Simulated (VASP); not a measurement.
# AlIr (P4mm) in VASP: further runs

The runs below take AlIr through single point, with PBEsol.

Everything below comes from runs of VASP 6.6.1. Logs are shortened: lines on timing, memory, paths and dates and some standing lists are left out, and cuts for length are marked.

## Step 1: The cell of the first run

Symmetry: P4mm, No. 99, tetragonal system. The conventional cell has a = 2.995 Å, b = 2.995 Å, c = 2.995 Å, α = 90.00°, β = 90.00°, γ = 90.00°. Within 3.2 Å of Al (site symmetry 4mm) lie 8 Ir at 2.45 to 2.75 Å and 6 Al at 2.99 Å. Ir (site symmetry 4mm) has 8 Al at 2.45 to 2.75 Å and 6 Ir at 2.99 Å within 3.2 Å.

## Step 2: Single point, PBEsol (all Ir atoms moved +0.263 Å, as atom 2 along Cartesian [0 0 1])

Contents of INCAR:

```
PREC = Accurate
ENCUT = 520
EDIFF = 1E-6
ISMEAR = 0
SIGMA = 0.15
LREAL = F
LASPH = T
NELM = 60
ALGO = Fast
ISIF = 2
LWAVE = F
LCHARG = T
GGA = PS
LELF = T
LVHAR = T
NBANDS = 13
```

Contents of KPOINTS:

```
regular mesh
0
Gamma
  16 16 16
```

Contents of POSCAR:

```
AlIr
1.0
    2.9945548500      0.0000000000      0.0000000000
    0.0000000000      2.9945548500      0.0000000000
    0.0000000000      0.0000000000      2.9945548500
Al Ir
1 1
Direct
    0.0000000000      0.0000000000      0.0000000000
    0.5000000000      0.5000000000      0.5876591057
```

Potentials or basis: VASP PAW PBE potentials, release 64 (Al, Ir).

Command:

```bash
$ cat potpaw_PBE.64/Al/POTCAR potpaw_PBE.64/Ir/POTCAR > POTCAR
$ mpirun -np 1 vasp_std > vasp.out
```

OUTCAR:

```text
PREC = Accurate
   ENCUT = 520
   EDIFF = 1E-6
   ISMEAR = 0
   LREAL = F
   LASPH = T
   NELM = 60
   ISIF = 2
   GGA = PS

 ion  position               nearest neighbor table
   1  0.000  0.000  0.000-   2 2.45   2 2.45   2 2.45   2 2.45   2 2.75   2 2.75   2 2.75   2 2.75

   2  0.500  0.500  0.588-   1 2.45   1 2.45   1 2.45   1 2.45   1 2.75   1 2.75   1 2.75   1 2.75

  LATTYP: Found a simple cubic cell.
 ALAT       =     2.9945548500

  Lattice vectors:

 A1 = (   2.9945548500,   0.0000000000,   0.0000000000)
 A2 = (   0.0000000000,   2.9945548500,   0.0000000000)
 A3 = (   0.0000000000,   0.0000000000,   2.9945548500)

Analysis of symmetry for initial positions (statically):
=====================================================================
 Subroutine PRICEL returns:
 Original cell was already a primitive cell.

 Routine SETGRP: Setting up the symmetry group for a
 simple cubic supercell.

 Subroutine GETGRP returns: Found  8 space group operations
 (whereof  8 operations were pure point group operations)
 out of a pool of 48 trial point group operations.

The static configuration has the point symmetry C_4v.

Analysis of symmetry for dynamics (positions and initial velocities):
=====================================================================
 Subroutine PRICEL returns:
 Original cell was already a primitive cell.

 Routine SETGRP: Setting up the symmetry group for a
 simple cubic supercell.

 Subroutine GETGRP returns: Found  8 space group operations
 (whereof  8 operations were pure point group operations)
 out of a pool of 48 trial point group operations.

The dynamic configuration has the point symmetry C_4v.

 Subroutine INISYM returns: Found  8 space group operations
 (whereof  8 operations are pure point group operations),
 and found     1 'primitive' translations

----------------------------------------------------------------------------------------

                                     Primitive cell

  volume of cell :      26.8532

  direct lattice vectors                    reciprocal lattice vectors
     2.994554850  0.000000000  0.000000000     0.333939450  0.000000000  0.000000000
     0.000000000  2.994554850  0.000000000     0.000000000  0.333939450  0.000000000
     0.000000000  0.000000000  2.994554850     0.000000000  0.000000000  0.333939450

  length of vectors
     2.994554850  2.994554850  2.994554850     0.333939450  0.333939450  0.333939450

  position of ions in fractional coordinates (direct lattice)
     0.000000000  0.000000000  0.000000000
     0.500000000  0.500000000  0.587659106

  ion indices of the primitive-cell ions
   primitive index   ion index
                 1           1
                 2           2

----------------------------------------------------------------------------------------

 KPOINTS: regular mesh

Automatic generation of k-mesh.
 Grid dimensions read from file:
 generate k-points for:   16   16   16

 Generating k-lattice:

  Cartesian coordinates                     Fractional coordinates (reciprocal lattice)
     0.020871216  0.000000000  0.000000000     0.062500000  0.000000000  0.000000000
     0.000000000  0.020871216  0.000000000     0.000000000  0.062500000  0.000000000
     0.000000000  0.000000000  0.020871216     0.000000000  0.000000000  0.062500000

  Length of vectors
     0.020871216  0.020871216  0.020871216

  Shift w.r.t. Gamma in fractional coordinates (k-lattice)
     0.000000000  0.000000000  0.000000000

 Subroutine IBZKPT returns following result:
 ===========================================

 Found    405 irreducible k-points:

 Following reciprocal coordinates:
            Coordinates               Weight
  0.000000  0.000000  0.000000      1.000000
  0.062500  0.000000  0.000000      4.000000
  0.000000  0.000000  0.062500      2.000000
  0.125000  0.000000  0.000000      4.000000
  0.000000  0.000000  0.125000      2.000000
  0.187500  0.000000  0.000000      4.000000
[... 16 lines left out ...]
  0.187500  0.062500  0.000000      8.000000
  0.000000  0.187500  0.062500      8.000000
 [... further k-points ...]
   k-points           NKPTS =    405   k-points in BZ     NKDIM =    405   number of bands    NBANDS=     13
   number of dos      NEDOS =    301   number of ions     NIONS =      2
   total plane-waves  NPLWV =  13824
   dimension x,y,z NGX =    24 NGY =   24 NGZ =   24
   dimension x,y,z NGXF=    48 NGYF=   48 NGZF=   48
   ions per type =               1   1
   NGX,Y,Z   is equivalent  to a cutoff of  13.32, 13.32, 13.32 a.u.
   NGXF,Y,Z  is equivalent  to a cutoff of  26.65, 26.65, 26.65 a.u.
 SYSTEM =  unknown system
   PREC   = accura    normal or accurate (medium, high low for compatibility)
   ISTART =      0    job   : 0-new  1-cont  2-samecut
   ICHARG =      2    charge: 1-file 2-atom 10-const
   ISPIN  =      1    spin polarized calculation?
   LNONCOLLINEAR =      F non collinear calculations
   LSORBIT =      F    spin-orbit coupling
   LASPH  =      T    aspherical Exc in radial PAW
   ENCUT  =  520.0 eV  38.22 Ry    6.18 a.u.   5.57  5.57  5.57*2*pi/ulx,y,z
   NELM   =     60;   NELMIN=  2; NELMDL= -5     # of ELM steps
   EDIFF  = 0.1E-05   stopping-criterion for ELM
   LREAL  =      F    real-space projection
   EDIFFG = 0.1E-04   stopping-criterion for IOM
   NSW    =      0    number of steps for IOM
   IBRION =     -1    ionic relax: 0-MD 1-quasi-New 2-CG
   NFREE  =      0    steps in history (QN), initial steepest desc. (CG)
   ISIF   =      2    stress and relaxation
   ISYM   =      2    0-nonsym 1-usesym 2-fastsym
   POTIM  = 0.5000    time-step for ionic-motion
   TEBEG  =    0.0;   TEEND  =   0.0 temperature during run
   PSTRESS=    0.0 pullay stress
   NELECT =      12.0000    total number of electrons
   NUPDOWN=      -1.0000    fix difference up-down
   EMIN   =  10.00;   EMAX   =-10.00  energy-range for DOS
   EFERMI =   0.00;   METHOD = LEGACY
   ISMEAR =     0;   SIGMA  =   0.15  broadening in eV -4-tet -1-fermi 0-gaus
   EFERMI_NEDOS =   21; number of points for ismear=-14 and -15
   IALGO  =     68    algorithm
   IMIX   =      4    mixing-type and parameters
     AMIX     =   0.40;   BMIX     =  1.00
     AMIX_MAG =   1.60;   BMIX_MAG =  1.00
  volume/ion in A,a.u.               =      13.43        90.61
  Fermi-wavevector in a.u.,A,eV,Ry     =   1.251612  2.365203 21.313962  1.566532
  Thomas-Fermi vector in A             =   2.385551
   LORBIT       =      0    0 simple, 1 ext, 2 COOP (PROOUT), +10 PAW based schemes
   GGA     = PS    functional components
   LHFCALC =     F    Hartree Fock is set to
   AEXX    =    0.0000 exact exchange contribution
   IVDW    =     0    specifies the selected vdW correction
   LEPSILON=     F    determine dielectric tensor
   LRPA    =     F    only Hartree local field effects (RPA)
 non-spin polarized calculation
 RMM-DIIS sequential band-by-band and
 Gauss-broadening in eV      SIGMA  =   0.15
  energy-cutoff  :      520.00
  volume of cell :       26.85
 maximum number of plane-waves:       739
 NGX is ok and might be reduce to    24
   NGX = 11   NGY = 11   NGZ = 11

 number of electron      12.0000000 magnetization

 Free energy of the ion-electron system (eV)
  ---------------------------------------------------
  ext. energy  EPLUGINS =         0.00000000
  ---------------------------------------------------
  free energy    TOTEN  =       -15.54369360 eV

  energy without entropy =      -15.53853354  energy(sigma->0) =      -15.54111357

 E-fermi :  10.7189     XC(G=0): -12.7091

 val. band max:       10.7125419890   @ k =   0.5000   0.3750   0.0000
 cond. band min:      10.7402544003   @ k =   0.0625   0.5000   0.3750
 fundamental gap:      0.0277124113
 Fermi energy:        10.7188655184

 k-point     1 :       0.0000    0.0000    0.0000
  band No.  band energies     occupation
      1      -1.5451      2.00000
      2       4.7599      2.00000
      3       4.8447      2.00000
      4       8.7970      2.00000
      5       8.9231      2.00000
      6       8.9231      2.00000
      7      15.0918      0.00000
      8      15.0918      0.00000
      9      15.1428      0.00000
     10      20.5991      0.00000
     11      20.8120      0.00000
     12      22.0553      0.00000
     13      28.0734      0.00000

 k-point     2 :       0.0625    0.0000    0.0000
  band No.  band energies     occupation
      1      -1.4654      2.00000
      2       4.7912      2.00000
      3       4.8732      2.00000
      4       8.6860      2.00000
      5       8.8228      2.00000
      6       8.9384      2.00000
      7      14.5553      0.00000
      8      15.2555      0.00000
      9      15.4478      0.00000
     10      20.4276      0.00000
     11      20.9553      0.00000
     12      22.4096      0.00000
     13      28.0594      0.00000

 k-point     3 :       0.0000    0.0000    0.0625
  band No.  band energies     occupation
      1      -1.4675      2.00000
      2       4.7850      2.00000
      3       4.8776      2.00000
      4       8.8069      2.00000
      5       8.8215      2.00000
      6       8.8215      2.00000
      7      14.7181      0.00000
      8      15.2487      0.00000
      9      15.2487      0.00000
     10      20.6079      0.00000
     11      20.9307      0.00000
     12      22.3026      0.00000
     13      27.9392      0.00000
[... 305 lines left out ...]
 k-point    23 :       0.1875    0.0625    0.0000
  band No.  band energies     occupation
      1      -0.7693      2.00000
      2       5.0133      2.00000
      3       5.0839      2.00000
      4       7.9120      2.00000
      5       8.2172      2.00000
      6       8.9167      2.00000
      7      12.7701      0.00000
      8      15.7892      0.00000
      9      16.8275      0.00000
     10      19.3041      0.00000
     11      21.6291      0.00000
     12      25.0793      0.00000
     13      26.7740      0.00000

 k-point    24 :       0.0000    0.1875    0.0625
  band No.  band energies     occupation
      1      -0.7712      2.00000
      2       4.9853      2.00000
      3       5.1099      2.00000
      4       8.0504      2.00000
      5       8.0809      2.00000
      6       8.9172      2.00000
      7      12.7515      0.00000
      8      16.0458      0.00000
      9      16.5169      0.00000
     10      19.4214      0.00000
     11      21.5600      0.00000
     12      25.0812      0.00000
     13      26.8680      0.00000

 [... further k-points ...]

------------------------ aborting loop because EDIFF is reached ----------------------------------------

  FORCE on cell =-STRESS in cart. coord.  units (eV):
  Direction    XX          YY          ZZ          XY          YZ          ZX
  --------------------------------------------------------------------------------------
  -------------------------------------------------------------------------------------
  Total        1.1062293      1.1062293      0.3987515      0.0000000      0.0000000      0.0000000
  in kB       66.0022796     66.0022796     23.7911847      0.0000000      0.0000000      0.0000000
  external PRESSURE =      51.9319146 kB  Pullay stress =       0.0000000 kB

 VOLUME and BASIS-vectors are now :
 -----------------------------------------------------------------------------
  energy-cutoff  :      520.00
  volume of cell :       26.85
      direct lattice vectors                 reciprocal lattice vectors
     2.994554850  0.000000000  0.000000000     0.333939450  0.000000000  0.000000000
     0.000000000  2.994554850  0.000000000     0.000000000  0.333939450  0.000000000
     0.000000000  0.000000000  2.994554850     0.000000000  0.000000000  0.333939450

 POSITION                                       TOTAL-FORCE (eV/Angst)
 -----------------------------------------------------------------------------------
      0.00000      0.00000      0.00000         0.000000     -0.000000      1.970853
      1.49728      1.49728      1.75978         0.000000      0.000000     -1.970853
 -----------------------------------------------------------------------------------
    total drift:                                0.000000     -0.000000     -0.003172

  FREE ENERGIE OF THE ION-ELECTRON SYSTEM (eV)
  ---------------------------------------------------
  free  energy   TOTEN  =       -15.5436936047 eV

  energy  without entropy=      -15.5385335417  energy(sigma->0) =      -15.54111357
```

Run time: 77 s. Hardware: 1 thread of Intel Xeon Platinum 8488C (Sapphire Rapids), shared host; peak memory 0.26 GiB.

Results:

```yaml
Free_energy: -15.5437 eV
Pressure: 5.2 GPa
Largest_force: 1.971 eV/Å
Band_gap_on_the_k_mesh: zero (band 6 reaches 12.01 eV, above the bottom of band 7 at 10.42 eV)
```

Forces in eV/Å, atoms in the order of the input:
```
Al   0.000  0.000  1.971
Ir   0.000  0.000 -1.971
```

Caveat: the cell differs from its parent crystal (all Ir atoms moved +0.263 Å, as atom 2 along Cartesian [0 0 1]); the PAW data sets were made with another functional, which shifts forces and pressure a little; spin-orbit coupling is left out, which moves the levels of the heavy elements.

## Step 3: Single point, PBEsol (all Ir atoms moved +0.188 Å, as atom 2 along Cartesian [0 0 1])

Contents of INCAR:

```
PREC = Accurate
ENCUT = 520
EDIFF = 1E-6
ISMEAR = 0
SIGMA = 0.15
LREAL = False
LASPH = True
NELM = 80
ALGO = Normal
ISIF = 2
LWAVE = False
LCHARG = True
GGA = PS
LELF = True
LVHAR = True
NBANDS = 13
```

KPOINTS is that of step 2.

Edit POSCAR of step 2 so:

```diff
@@ -9,2 +9,2 @@
     0.0000000000      0.0000000000      0.0000000000
-    0.5000000000      0.5000000000      0.5876591057
+    0.5000000000      0.5000000000      0.5626136469
```

Potentials or basis: VASP PAW PBE potentials, release 64 (Al, Ir).

Command:

```bash
$ cat potpaw_PBE.64/Al/POTCAR potpaw_PBE.64/Ir/POTCAR > POTCAR
$ mpirun -np 1 vasp_std > vasp.out
```

Wall time 58 s (1 thread of Intel Xeon Platinum 8488C (Sapphire Rapids), shared host); peak memory 0.27 GiB.

Results (log left out):

* Free energy: -15.6699 eV
* Pressure: 2.2 GPa
* Largest force: 1.397 eV/Å
* Band gap on the k mesh: zero (band 6 reaches 12.05 eV, above the bottom of band 7 at 10.45 eV)

Forces on the atoms (eV/Å):
```
Al   0.000  0.000  1.397
Ir   0.000  0.000 -1.397
```

Stress tensor (GPa, compression positive):
```
2.91 0.00 0.00
0.00 2.91 0.00
0.00 0.00 0.82
```

Levels at points of the mesh, in eV from the Fermi level:
| k point | band 3 | band 4 | band 5 | band 6 | band 7 | band 8 | band 9 | band 10 |
| --- | --- | --- | --- | --- | --- | --- | --- | --- |
| (0.00, 0.00, 0.00) | -5.87 | -1.86 | -1.80 | -1.80 | 4.32 | 4.32 | 4.35 | 9.90 |
| (0.50, 0.00, 0.00) | -5.11 | -3.80 | -3.70 | -1.53 | 0.20 | 5.97 | 9.24 | 9.34 |
| (0.00, 0.00, 0.50) | -5.15 | -3.71 | -3.71 | -1.59 | 0.27 | 6.08 | 9.05 | 9.05 |
| (0.50, 0.50, 0.00) | -3.61 | -3.61 | -2.86 | -2.86 | -0.28 | 2.14 | 4.95 | 9.54 |
| (0.00, 0.50, 0.50) | -3.36 | -3.27 | -3.26 | -3.14 | -0.27 | 2.23 | 5.06 | 9.18 |
| (0.50, 0.50, 0.50) | -6.74 | -0.18 | -0.15 | 1.03 | 1.93 | 1.93 | 2.05 | 6.43 |

Caveat: the cell differs from its parent crystal (all Ir atoms moved +0.188 Å, as atom 2 along Cartesian [0 0 1]); the PAW data sets were made with another functional, which shifts forces and pressure a little; spin-orbit coupling is left out, which moves the levels of the heavy elements.
